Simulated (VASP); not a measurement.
Wanted: the native input for a VASP 6.6.1 run.

```yaml
Task: transport crta
Functional: PBE
Potentials_or_basis: VASP PAW PBE potentials, release 64 (Te, Cd)
Cutoff: 360 eV
k_mesh: 5 × 5 × 5
Occupations: gaussian, width 0.01 eV
Spin: no spin polarisation
Metal: no
K_elph: 29 × 29 × 29
Further_INCAR_settings: ALGO = Normal; EDIFF = 1e-08
```

The structure of CdTe lies in POSCAR:

```
CdTe
1.0
    0.0000000000      3.2050000000      3.2050000000
    3.2050000000      0.0000000000      3.2050000000
    3.2050000000      3.2050000000      0.0000000000
Te Cd
1 1
Direct
    0.7500000000      0.7500000000      0.7500000000
    0.0000000000      0.0000000000      0.0000000000
```

The input as run:

INCAR

```
SYSTEM = CdTe
PREC = Accurate ; ENCUT = 360
EDIFF = 1E-8 ; LREAL = .False.
LASPH = .True. ; LWAVE = .False.
LCHARG = .False. ; ALGO = Normal
NELM = 100 ; ISMEAR = 0
SIGMA = 0.01 ; EFERMI = MIDGAP
GGA = PE ; ELPH_MODE = TRANSPORT
ELPH_SCATTERING_APPROX = CRTA ; TRANSPORT_RELAXATION_TIME = 1E-14
ELPH_ISMEAR = -24 ; ELPH_SELFEN_TEMPS = 300 600
TRANSPORT_NEDOS = 2001 ; ELPH_FERMI_NEDOS = 2001
KPAR = 4 ; ELPH_SELFEN_MU_RANGE = -0.3 0.3 7
```

KPOINTS

```
k-points
0
Gamma
  5 5 5
```

KPOINTS_ELPH

```
Automatic mesh
0
Gamma
  29 29 29
  0 0 0
```

Potentials or basis: VASP PAW PBE potentials, release 64 (Te, Cd).

Launch:

```sh
$ cat potpaw_PBE.64/Te/POTCAR potpaw_PBE.64/Cd/POTCAR > POTCAR
$ mpirun -np 4 vasp_std > vasp.out
```

It gave:

The band gap on the k mesh is 0.87 eV.

Caveat: spin-orbit coupling is left out, which moves the levels of the heavy elements; an odd mesh through Γ misses points on the zone boundary, where band edges often lie.

Wall time 80 s on 4 MPI ranks on Intel(R) Xeon(R) Platinum 8488C (Sapphire Rapids), on a shared host, peak memory 0.38 GiB a rank.
